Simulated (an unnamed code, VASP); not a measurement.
# NaCl: VASP beside the unnamed code, part 2 of 2

Aim: how closely do two programs agree when they are given the same cell, functional and k mesh? The cell is taken from a series of runs on this material, whose earlier steps may have relaxed, scaled, displaced or heated it; both programs get it as it stands.

VASP 6.6.1 and the unnamed code.

So far: Starting point; the unnamed code: zone-centre phonons, PBEsol.

### Step 3. VASP: zone-centre phonons, PBEsol

Level of this step: PBEsol; plane waves and PAW (Na_pv, Cl) (VASP).

The same cell, functional and mesh now go to VASP, with its own data sets.

Lines of VASP's logs that name or quote its potential files are left out.

Input file INCAR:

```
SYSTEM = NaCl
PREC = Accurate
ENCUT = 500
EDIFF = 1E-08
NELM = 120
ISMEAR = 0
SIGMA = 0.01
LREAL = .FALSE.
ALGO = Normal
GGA = PS
NBANDS = 13
LORBIT = 11
LWAVE = .FALSE.
LCHARG = .FALSE.
ISIF = 2
IBRION = 8
LEPSILON = .TRUE.
LASPH = .TRUE.
GGA_COMPAT = .FALSE.
EFERMI = MIDGAP
KPAR = 2
```

Input file POSCAR:

```
NaCl
1.0
    0.0000000000      2.8100000000      2.8100000000
    2.8100000000      0.0000000000      2.8100000000
    2.8100000000      2.8100000000      0.0000000000
Na Cl
1 1
Direct
    0.0000000000      0.0000000000      0.0000000000
    0.5000000000      0.5000000000      0.5000000000
```

Input file KPOINTS:

```
Automatic mesh
0
Gamma
8 8 8
0 0 0
```

The projector-augmented-wave data sets are Na_pv and Cl (PBE family, release 64).

Launch:

```sh
mpirun -np 2 vasp_std
```

Numbers of over 12 decimals in the logs are rounded to 6 here.

Output:

```text
[banner, memory and clock lines left out]
running    2 mpi-ranks, on    1 nodes
 distrk:  each k-point on    1 cores,    2 groups
 distr:  one band on    1 cores,    1 groups

 POSCAR found type information on POSCAR NaCl
 POSCAR found :  2 types and       2 ions
|                                                                             |
|               ----> ADVICE to this user running VASP <----                  |
|                                                                             |
|     You enforced a specific xc type in the INCAR file but a different       |
|     [... a line on the potential file left out ...]
|     I HOPE YOU KNOW WHAT YOU ARE DOING!                                     |
|                                                                             |

 LDA part: xc-table for (Slater+PW92), standard interpolation
 POSCAR, INCAR and KPOINTS ok, starting setup
 FFT: planning ... GRIDC
 FFT: planning ... GRID_SOFT
 FFT: planning ... GRID
 WAVECAR not read
 entering main loop
       N       E                     dE             d eps       ncg     rms          rms(c)
DAV:   1     0.957921534762E+02    0.95792E+02   -0.71794E+03   764   0.104E+03
DAV:   2     0.109613771903E+01   -0.94696E+02   -0.86051E+02   797   0.265E+02
DAV:   3    -0.701243938531E+01   -0.81086E+01   -0.80583E+01   979   0.755E+01
DAV:   4    -0.715785522578E+01   -0.14542E+00   -0.14535E+00   859   0.107E+01
DAV:   5    -0.716111503711E+01   -0.32598E-02   -0.32597E-02   997   0.165E+00    0.191E+00
DAV:   6    -0.700514662019E+01    0.15597E+00   -0.26590E-01   934   0.377E+00    0.137E+00
DAV:   7    -0.699457328740E+01    0.10573E-01   -0.63587E-02   980   0.174E+00    0.926E-01
DAV:   8    -0.699810014068E+01   -0.35269E-02   -0.77150E-03   819   0.850E-01    0.275E-01
DAV:   9    -0.699801041299E+01    0.89728E-04   -0.18554E-04   914   0.112E-01    0.180E-01
DAV:  10    -0.699804847080E+01   -0.38058E-04   -0.32237E-04   864   0.118E-01    0.602E-02
DAV:  11    -0.699803755154E+01    0.10919E-04   -0.21813E-05   879   0.354E-02    0.221E-02
DAV:  12    -0.699803644737E+01    0.11042E-05   -0.43664E-06   879   0.132E-02    0.174E-03
DAV:  13    -0.699803660933E+01   -0.16196E-06   -0.91248E-08   879   0.235E-03    0.767E-04
DAV:  14    -0.699803657761E+01    0.31721E-07   -0.32429E-09   830   0.534E-04    0.941E-04
DAV:  15    -0.699803659605E+01   -0.18435E-07   -0.61008E-09   502   0.483E-04    0.517E-05
DAV:  16    -0.699803659492E+01    0.11289E-08   -0.31786E-10   492   0.152E-04
   1 F= -.69980366E+01 E0= -.69980366E+01  d E =0.000000E+00
 Linear response reoptimize wavefunctions to high precision
DAV:   1    -0.699803659307E+01    0.18501E-08   -0.22529E-11   502   0.450E-05
DAV:   2    -0.699803659303E+01    0.33651E-10    0.11926E-12   452   0.175E-05
 Linear response G [H, r] |phi>, progress :
  Direction:   1
       N       E                     dE             d eps       ncg     rms
RMM:   1    -0.451137070316E+02   -0.45114E+02   -0.24566E+02  1366   0.112E+02
RMM:   2    -0.448705009912E+02    0.24321E+00   -0.69216E+00  1481   0.208E+01
RMM:   3    -0.450129340031E+02   -0.14243E+00   -0.48860E-01  1582   0.570E+00
RMM:   4    -0.450163291498E+02   -0.33951E-02   -0.25649E-02  1459   0.145E+00
RMM:   5    -0.450172912456E+02   -0.96210E-03   -0.23854E-03  1565   0.353E-01
RMM:   6    -0.450173097570E+02   -0.18511E-04   -0.28562E-05  1557   0.942E-02
RMM:   7    -0.450173246114E+02   -0.14854E-04   -0.28416E-05  1595   0.289E-02
RMM:   8    -0.450173260383E+02   -0.14269E-05   -0.10601E-05  1467   0.118E-02
RMM:   9    -0.450173249400E+02    0.10984E-05    0.11359E-05  1418   0.378E-03
RMM:  10    -0.450173261751E+02   -0.12351E-05   -0.14930E-05  1338   0.204E-03
RMM:  11    -0.450173251120E+02    0.10630E-05    0.11432E-05  1228   0.110E-03
RMM:  12    -0.450173260423E+02   -0.93021E-06   -0.23532E-05  1013   0.844E-04
RMM:  13    -0.450173252024E+02    0.83984E-06    0.56717E-06   885   0.738E-04
RMM:  14    -0.450173261840E+02   -0.98160E-06   -0.38773E-05   790   0.713E-04
RMM:  15    -0.450173251346E+02    0.10495E-05    0.11470E-05   732   0.702E-04
RMM:  16    -0.450173262044E+02   -0.10699E-05   -0.40213E-05   651   0.705E-04
 Linear response G [H, r] |phi>, progress :
  Direction:   2
       N       E                     dE             d eps       ncg     rms
RMM:   1    -0.456759895403E+02   -0.45676E+02   -0.25047E+02  1358   0.115E+02
RMM:   2    -0.448809271797E+02    0.79506E+00   -0.80274E+00  1486   0.214E+01
RMM:   3    -0.450001895585E+02   -0.11926E+00   -0.50441E-01  1555   0.599E+00
RMM:   4    -0.450047452634E+02   -0.45557E-02   -0.33224E-02  1490   0.160E+00
RMM:   5    -0.450055052979E+02   -0.76003E-03   -0.21757E-03  1553   0.358E-01
RMM:   6    -0.450055250280E+02   -0.19730E-04   -0.36429E-05  1565   0.903E-02
[...]
N       E                     dE             d eps       ncg     rms          rms(c)
RMM:   1    -0.218041027679E+00   -0.21804E+00   -0.51596E-01  1143   0.419E+00
RMM:   2    -0.244195150253E+00   -0.26154E-01   -0.16378E-02  1572   0.798E-01
RMM:   3    -0.244218163644E+00   -0.23013E-04   -0.19330E-04  1534   0.100E-01
RMM:   4    -0.244218672906E+00   -0.50926E-06   -0.70986E-06  1527   0.190E-02
RMM:   5    -0.244218713659E+00   -0.40753E-07   -0.24927E-07  1547   0.392E-03
[...]
RMM:  11    -0.215050964744E+00    0.83433E-07    0.20473E-08  3039   0.336E-04    0.435E-05
RMM:  12    -0.215051144529E+00   -0.17978E-06   -0.21069E-08  2568   0.115E-04    0.102E-05
RMM:  13    -0.215051166836E+00   -0.22307E-07    0.45081E-08  1517   0.510E-05    0.652E-06
 change of polarisation eV/A/(eV/A) component  1 :     0.382     0.068     0.022
 dielectric tensor                  component  1 :     2.558     0.279     0.091
 Linear response to external field, progress :
  Direction:   2
       N       E                     dE             d eps       ncg     rms          rms(c)
RMM:   1    -0.195451925721E+00   -0.19545E+00   -0.40765E-01  2359   0.420E+00
RMM:   2    -0.222649450695E+00   -0.27198E-01   -0.18018E-02  3151   0.823E-01    0.109E+00
RMM:   3    -0.198161283680E+00    0.24488E-01   -0.34118E-02  2847   0.738E-01    0.533E-01
RMM:   4    -0.204885492328E+00   -0.67242E-02   -0.18573E-02  3010   0.590E-01    0.184E-01
RMM:   5    -0.214849860690E+00   -0.99644E-02   -0.75149E-04  2824   0.212E-01    0.440E-02
RMM:   6    -0.214630599768E+00    0.21926E-03   -0.35304E-05  2987   0.399E-02    0.276E-02
RMM:   7    -0.214884629727E+00   -0.25403E-03   -0.45833E-05  2801   0.314E-02    0.846E-03
RMM:   8    -0.215041621698E+00   -0.15699E-03   -0.49954E-06  3036   0.120E-02    0.142E-03
RMM:   9    -0.215038318667E+00    0.33030E-05   -0.37644E-08  3200   0.244E-03    0.755E-04
RMM:  10    -0.215051081538E+00   -0.12763E-04    0.57997E-08  2892   0.108E-03    0.798E-05
RMM:  11    -0.215050968682E+00    0.11286E-06    0.75191E-08  3042   0.335E-04    0.435E-05
RMM:  12    -0.215051152866E+00   -0.18418E-06    0.66030E-08  2547   0.114E-04    0.109E-05
RMM:  13    -0.215051176035E+00   -0.23169E-07    0.99994E-10  1451   0.512E-05    0.649E-06
 change of polarisation eV/A/(eV/A) component  2 :     0.051     0.382    -0.015
 dielectric tensor                  component  2 :     0.210     2.558    -0.060
 Linear response to external field, progress :
  Direction:   3
       N       E                     dE             d eps       ncg     rms          rms(c)
RMM:   1    -0.195439056623E+00   -0.19544E+00   -0.40753E-01  2368   0.420E+00
RMM:   2    -0.222649236862E+00   -0.27210E-01   -0.18013E-02  3144   0.823E-01    0.109E+00
RMM:   3    -0.198161078382E+00    0.24488E-01   -0.34095E-02  2843   0.737E-01    0.533E-01
RMM:   4    -0.204885961023E+00   -0.67249E-02   -0.18563E-02  3003   0.590E-01    0.183E-01
RMM:   5    -0.214843145683E+00   -0.99572E-02   -0.74806E-04  2820   0.211E-01    0.438E-02
RMM:   6    -0.214627570230E+00    0.21558E-03   -0.34734E-05  2997   0.396E-02    0.274E-02
RMM:   7    -0.214885767664E+00   -0.25820E-03   -0.44907E-05  2791   0.312E-02    0.839E-03
RMM:   8    -0.215041710978E+00   -0.15594E-03   -0.48123E-06  3034   0.119E-02    0.145E-03
RMM:   9    -0.215038644268E+00    0.30667E-05   -0.91461E-08  3195   0.242E-03    0.756E-04
RMM:  10    -0.215050992876E+00   -0.12349E-04   -0.21137E-09  2890   0.105E-03    0.797E-05
RMM:  11    -0.215051023829E+00   -0.30954E-07   -0.18190E-07  3056   0.332E-04    0.461E-05
RMM:  12    -0.215051148272E+00   -0.12444E-06    0.55626E-09  2568   0.114E-04    0.114E-05
RMM:  13    -0.215051170089E+00   -0.21817E-07    0.11736E-08  1474   0.511E-05    0.649E-06
 change of polarisation eV/A/(eV/A) component  3 :     0.001     0.029     0.382
 dielectric tensor                  component  3 :     0.006     0.117     2.558
 Linear response DOF=           2
 Linear response progress:
  Degree of freedom:   1/  2
       N       E                     dE             d eps       ncg     rms          rms(c)
RMM:   1    -0.158415962425E+00   -0.15842E+00   -0.34490E-01  1700   0.557E+00
RMM:   2    -0.162191422080E+00   -0.37755E-02   -0.18495E-02  2462   0.102E+00    0.216E-02
RMM:   3    -0.162341338637E+00   -0.14992E-03   -0.55574E-04  2857   0.179E-01    0.102E-02
RMM:   4    -0.162402736460E+00   -0.61398E-04   -0.34802E-05  3086   0.472E-02    0.301E-03
RMM:   5    -0.162415387325E+00   -0.12651E-04   -0.22240E-06  3203   0.123E-02    0.181E-03
RMM:   6    -0.162433277703E+00   -0.17890E-04   -0.28151E-07  2938   0.427E-03    0.407E-04
RMM:   7    -0.162433213744E+00    0.63959E-07   -0.61716E-08  3274   0.156E-03    0.289E-04
RMM:   8    -0.162434085583E+00   -0.87184E-06   -0.11474E-08  3034   0.627E-04    0.934E-05
RMM:   9    -0.162434454287E+00   -0.36870E-06   -0.26904E-09  3325   0.311E-04    0.269E-05
RMM:  10    -0.162434406660E+00    0.47627E-07   -0.39930E-10  3334   0.142E-04    0.119E-05
RMM:  11    -0.162434390427E+00    0.16233E-07    0.19406E-08  3337   0.843E-05    0.346E-06
RMM:  12    -0.162434395331E+00   -0.49041E-08    0.52370E-09  3297   0.551E-05    0.272E-06
 first order change of Fermi-energy  -0.32019E-04
 force on displaced ion       1 direction 1 :  -1.382   0.000   0.000
 Born effective charge ion    1 direction 1 :   1.093   0.000   0.000
 Linear response progress:
  Degree of freedom:   2/  2
       N       E                     dE             d eps       ncg     rms          rms(c)
RMM:   1    -0.192157502362E+00   -0.19216E+00    0.22351E-02  3206   0.230E+00
RMM:   2    -0.192443625041E+00   -0.28612E-03   -0.16217E-03  2881   0.426E-01    0.591E-02
RMM:   3    -0.193109291610E+00   -0.66567E-03   -0.20317E-04  2867   0.106E-01    0.262E-02
RMM:   4    -0.193716878900E+00   -0.60759E-03   -0.54293E-05  2626   0.522E-02    0.117E-02
RMM:   5    -0.193752048237E+00   -0.35169E-04   -0.42283E-06  2878   0.172E-02    0.544E-03
RMM:   6    -0.193752428374E+00   -0.38014E-06   -0.86737E-07  2854   0.697E-03    0.226E-03
RMM:   7    -0.193764486622E+00   -0.12058E-04   -0.17021E-07  2760   0.252E-03    0.434E-04
RMM:   8    -0.193757690489E+00    0.67961E-05   -0.18304E-08  2963   0.842E-04    0.220E-04
RMM:   9    -0.193753689382E+00    0.40011E-05   -0.12826E-08  2732   0.401E-04    0.830E-05
RMM:  10    -0.193753882593E+00   -0.19321E-06   -0.52215E-08  2968   0.133E-04    0.254E-05
RMM:  11    -0.193753989213E+00   -0.10662E-06   -0.75255E-08  3198   0.481E-05    0.121E-05
RMM:  12    -0.193754071335E+00   -0.82123E-07    0.10415E-07  2881   0.230E-05    0.189E-06
RMM:  13    -0.193754071010E+00    0.32528E-09    0.10459E-08  2394   0.154E-05    0.334E-07
 first order change of Fermi-energy   0.79018E-03
 force on displaced ion       2 direction 1 :  -1.366   0.000   0.000
 Born effective charge ion    2 direction 1 :  -1.093   0.000   0.000
 Born effective charges drift removed
 Linear response finished
```

Parts of OUTCAR (step 3):

```text
ion  position               nearest neighbor table
   1  0.000  0.000  0.000-
   2  0.500  0.500  0.500-

  LATTYP: Found a face centered cubic cell.
 ALAT       =     5.6200000000

 Subroutine GETGRP returns: Found 48 space group operations
 (whereof 48 operations were pure point group operations)

The static configuration has the point symmetry O_h .

 Found     29 irreducible k-points:

   k-points           NKPTS =     29   k-points in BZ     NKDIM =     29   number of bands    NBANDS=     13

   dimension x,y,z NGX =    30 NGY =   30 NGZ =   30
   dimension x,y,z NGXF=    60 NGYF=   60 NGZF=   60

   ENCUT  =  500.0 eV  36.75 Ry    6.06 a.u.   7.25  7.25  7.25*2*pi/ulx,y,z

   NELECT =      14.0000    total number of electrons

 k-points in reciprocal lattice and weights: Automatic mesh
   0.00000000  0.00000000  0.00000000       0.002
   0.12500000  0.00000000  0.00000000       0.016
   0.25000000  0.00000000  0.00000000       0.016
   0.37500000  0.00000000  0.00000000       0.016
   0.50000000  0.00000000  0.00000000       0.008
   0.12500000  0.12500000  0.00000000       0.012
   0.25000000  0.12500000  0.00000000       0.047
   0.37500000  0.12500000  0.00000000       0.047
   0.50000000  0.12500000  0.00000000       0.047
[...]
-0.37500000  0.50000000  0.12500000       0.023
  -0.25000000  0.50000000  0.25000000       0.012

 average (electrostatic) potential at core
       1 -47.0358       2 -93.6380

  Total       -0.0697017     -0.0697017     -0.0697017      0.0000000      0.0000000      0.0000000
  in kB       -2.5165464     -2.5165464     -2.5165464      0.0000000      0.0000000      0.0000000
  external PRESSURE =      -2.5165464 kB  Pullay stress =       0.0000000 kB

  energy-cutoff  :      500.00
  volume of cell :       44.38
      direct lattice vectors                 reciprocal lattice vectors
     0.000000000  2.810000000  2.810000000    -0.177935943  0.177935943  0.177935943
     2.810000000  0.000000000  2.810000000     0.177935943 -0.177935943  0.177935943
     2.810000000  2.810000000  0.000000000     0.177935943  0.177935943 -0.177935943

 POSITION                                       TOTAL-FORCE (eV/Angst)
 -----------------------------------------------------------------------------------
      0.00000      0.00000      0.00000         0.000000      0.000000      0.000000
      2.81000      2.81000      2.81000         0.000000     -0.000000     -0.000000
 -----------------------------------------------------------------------------------
    total drift:                               -0.000000      0.000000      0.000000

 MACROSCOPIC STATIC DIELECTRIC TENSOR (including local field effects in DFT)
 ------------------------------------------------------
           2.557666     0.000000    -0.000000
          -0.000000     2.557666     0.000000
           0.000000     0.000000     2.557666
 ------------------------------------------------------

 PIEZOELECTRIC TENSOR (including local field effects)  for field in x, y, z        (C/m^2)
          XX          YY          ZZ          XY          YZ          ZX
  --------------------------------------------------------------------------------
  x     0.00000     0.00000     0.00000     0.00000     0.00000     0.00000
  y     0.00000     0.00000     0.00000     0.00000     0.00000     0.00000
  z     0.00000     0.00000     0.00000     0.00000     0.00000     0.00000

 BORN EFFECTIVE CHARGES (including local field effects) (in |e|, cummulative output)
 ---------------------------------------------------------------------------------
 ion    1
    1     1.09304     0.00000     0.00000
    2     0.00000     1.09304     0.00000
    3     0.00000     0.00000     1.09304
 ion    2
    1    -1.09304     0.00000     0.00000
    2     0.00000    -1.09304     0.00000
    3     0.00000     0.00000    -1.09304

 Eigenvectors and eigenvalues of the dynamical matrix
 ----------------------------------------------------

   1 f  =    4.910558 THz    30.853943 2PiTHz  163.798567 cm-1    20.308425 meV
             X         Y         Z           dx          dy          dz
      0.000000  0.000000  0.000000    -0.445298    0.641231   -0.000000
      2.810000  2.810000  2.810000     0.356454   -0.513295   -0.000000

   2 f  =    4.910558 THz    30.853943 2PiTHz  163.798567 cm-1    20.308425 meV
             X         Y         Z           dx          dy          dz
      0.000000  0.000000  0.000000    -0.641231   -0.445298   -0.000000
      2.810000  2.810000  2.810000     0.513295    0.356454    0.000000

   3 f  =    4.910558 THz    30.853943 2PiTHz  163.798567 cm-1    20.308425 meV
             X         Y         Z           dx          dy          dz
      0.000000  0.000000  0.000000     0.000000    0.000000    0.780684
      2.810000  2.810000  2.810000     0.000000    0.000000   -0.624926

   4 f/i=    0.014297 THz     0.089834 2PiTHz    0.476913 cm-1     0.059130 meV
             X         Y         Z           dx          dy          dz
      0.000000  0.000000  0.000000     0.113010    0.548475    0.277374
      2.810000  2.810000  2.810000     0.141177    0.685179    0.346507

   5 f/i=    0.014297 THz     0.089834 2PiTHz    0.476913 cm-1     0.059130 meV
             X         Y         Z           dx          dy          dz
      0.000000  0.000000  0.000000    -0.091607   -0.263842    0.559041
      2.810000  2.810000  2.810000    -0.114440   -0.329603    0.698379

   6 f/i=    0.014297 THz     0.089834 2PiTHz    0.476913 cm-1     0.059130 meV
             X         Y         Z           dx          dy          dz
      0.000000  0.000000  0.000000     0.607757   -0.141756    0.032688
      2.810000  2.810000  2.810000     0.759237   -0.177088    0.040835

 MACROSCOPIC STATIC DIELECTRIC TENSOR IONIC CONTRIBUTION
 ------------------------------------------------------
           3.545028     0.000000     0.000000
           0.000000     3.545028     0.000000
           0.000000     0.000000     3.545028
 ------------------------------------------------------

 ELASTIC MODULI CONTR FROM IONIC RELAXATION (kBar)
 Direction    XX          YY          ZZ          XY          YZ          ZX
 --------------------------------------------------------------------------------
 XX           0.0000      0.0000      0.0000      0.0000      0.0000      0.0000
 YY           0.0000      0.0000      0.0000      0.0000      0.0000      0.0000
 ZZ           0.0000      0.0000      0.0000      0.0000      0.0000      0.0000
 XY           0.0000      0.0000      0.0000      0.0000      0.0000      0.0000
 YZ           0.0000      0.0000      0.0000      0.0000      0.0000      0.0000
 ZX           0.0000      0.0000      0.0000      0.0000      0.0000      0.0000
 --------------------------------------------------------------------------------

 PIEZOELECTRIC TENSOR IONIC CONTR  for field in x, y, z        (C/m^2)
          XX          YY          ZZ          XY          YZ          ZX
  --------------------------------------------------------------------------------
  x     0.00000     0.00000     0.00000     0.00000     0.00000     0.00000
  y     0.00000     0.00000     0.00000     0.00000     0.00000     0.00000
  z     0.00000     0.00000     0.00000     0.00000     0.00000     0.00000
```

### Step 4. Differences

Known differences besides the potentials themselves: fixed occupations in the unnamed code, narrow Gaussian smearing in VASP; VASP's run holds the zone centre alone; the data sets hold 16 valence electrons in the unnamed code (on its default PAW (the set named soft_2) files) and 14 in VASP; the cutoff is 420 eV in the unnamed code and 500 eV in VASP; the unnamed code makes its cores anew for this functional, VASP keeps those of its PBE data sets. Total energies have different zeros and are not compared.

Both answers:

| quantity | unnamed code | VASP | difference |
| --- | --- | --- | --- |
| ε∞ xx | 2.56 | 2.56 | +0.00 % |
| ε∞ yy | 2.56 | 2.56 | +0.00 % |
| ε∞ zz | 2.56 | 2.56 | +0.00 % |
| Born charge of Na1 (mean of the diagonal) (e) | 1.09 | 1.09 | 0.00 |
| Born charge of Cl2 (mean of the diagonal) (e) | -1.09 | -1.09 | 0.00 |
| optical mode 1 to 3 (cm⁻¹) | 162.3 | 163.8 | -0.90 % |

Modes are paired by rising frequency, not by their patterns, so a pair may set unlike modes beside each other; they are those without the splitting of longitudinal modes.

### Step 5. What came out

```json
{
 "r.m.s. difference of the optical zone-centre modes, each program's sorted by frequency (zone-centre phonons, PBEsol)": "1.5 cm⁻¹",
 "difference in optical mode 1 to 3 (zone-centre phonons, PBEsol)": "-0.9 %"
}
```

The r.m.s. difference of the optical zone-centre modes, each program's sorted by frequency is 1.5 cm⁻¹ (zone-centre phonons, PBEsol). The data sets hold unlike numbers of valence electrons (16 in the unnamed code and 14 in VASP), so part of the differences may come from the potentials. Among the rows given in per cent, the largest difference of the zone-centre phonons, PBEsol pair is in optical mode 1 to 3, -0.9 %. How closely two codes agree says nothing of how well the functional describes the real material.

[Lines on the potential files, build, host, timing and source positions are cut from VASP's logs without a mark.]

[Logs are printed without paths, hosts, clocks, repeated set-up lines and the standing remarks that a program may print on its own settings, such as how far it seeks lower states.]

[Hosts, paths, dates, database ids (printed as entryN), source tags and the programs' standing remarks are cut or masked in the printed files.]

[VASP runs that did not converge can be left out without a line of their own.]
